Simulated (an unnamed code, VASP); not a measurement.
# One calculation of LaGe2Rh, two programs

```xyz
8
Lattice="2.2103 -8.6676 0.0000 2.2103 8.6676 0.0000 0.0000 0.0000 4.3633" Properties=species:S:1:pos:R:3 pbc="T T T"
Ge    2.2103   -0.7194    3.2724
Ge    2.2103    0.7194    1.0908
Ge    2.2103    4.3319    3.2724
Ge    2.2103   -4.3319    1.0908
La    2.2103   -6.7774    3.2724
La    2.2103    6.7774    1.0908
Rh    2.2103   -3.1368    3.2724
Rh    2.2103    3.1368    1.0908
```

Alike in both runs: task single point; functional PBEsol; k mesh 4 × 4 × 4; occupations gaussian, width 0.1 eV; no spin polarisation.

|  | VASP | unnamed code |
| --- | --- | --- |
| version | VASP 6.6.1 | unnamed code |
| potentials or method | VASP PAW PBE potentials, release 64 (Ge_d, La, Rh_pv) | scalar-relativistic, plane waves, PAW |
| plane-wave cutoff (eV) | 500 | 420 |
| valence electrons in the cell | 108 | 112 |

|  | VASP | unnamed code | unnamed code less VASP |
| --- | --- | --- | --- |
| gap on the k mesh at the Fermi level (eV) | none | none | - |
| pressure (GPa) | -3.7 | -3.7 | +0.01 |
| traceless stress, the component that is largest in VASP (GPa) | 0.38 | 0.36 | -0.021 |
| rms of the force components (eV/Å) | 0.031 | 0.032 | +0.0003 |

VASP's potentials were made for PBE, not for PBEsol. Atom by atom the forces differ by 0.002 eV/Å (rms over components). A gap of «none» marks a metal or a gap that the smearing closes. The functional is the same, so the differences come from potentials, cutoffs and numerics. VASP's potentials hold 108 valence electrons a cell and the unnamed code's 112, so a difference there can come from the potentials and not from the codes.

The k mesh is coarse, so the values compare programs but aren't converged. Neither program's run includes spin-orbit coupling.

Time and hardware:

|  | VASP | unnamed code |
| --- | --- | --- |
| wall time | not given | 3.1 s |
| run on | 1 core | 8 threads |
| processor | AMD EPYC (Zen 3) | Arm Neoverse V2 |
| launch command | `mpirun -np 1 vasp_std > vasp.out` | `dft run input.yaml --threads 8 --pin off --max-ram 14336MiB --backend cpu --events-out ev --progress --plain --runs-dir out` |

Each run was timed once on a shared host, so it is rough. A time includes anything else that the run computed. The unnamed code was a development build.
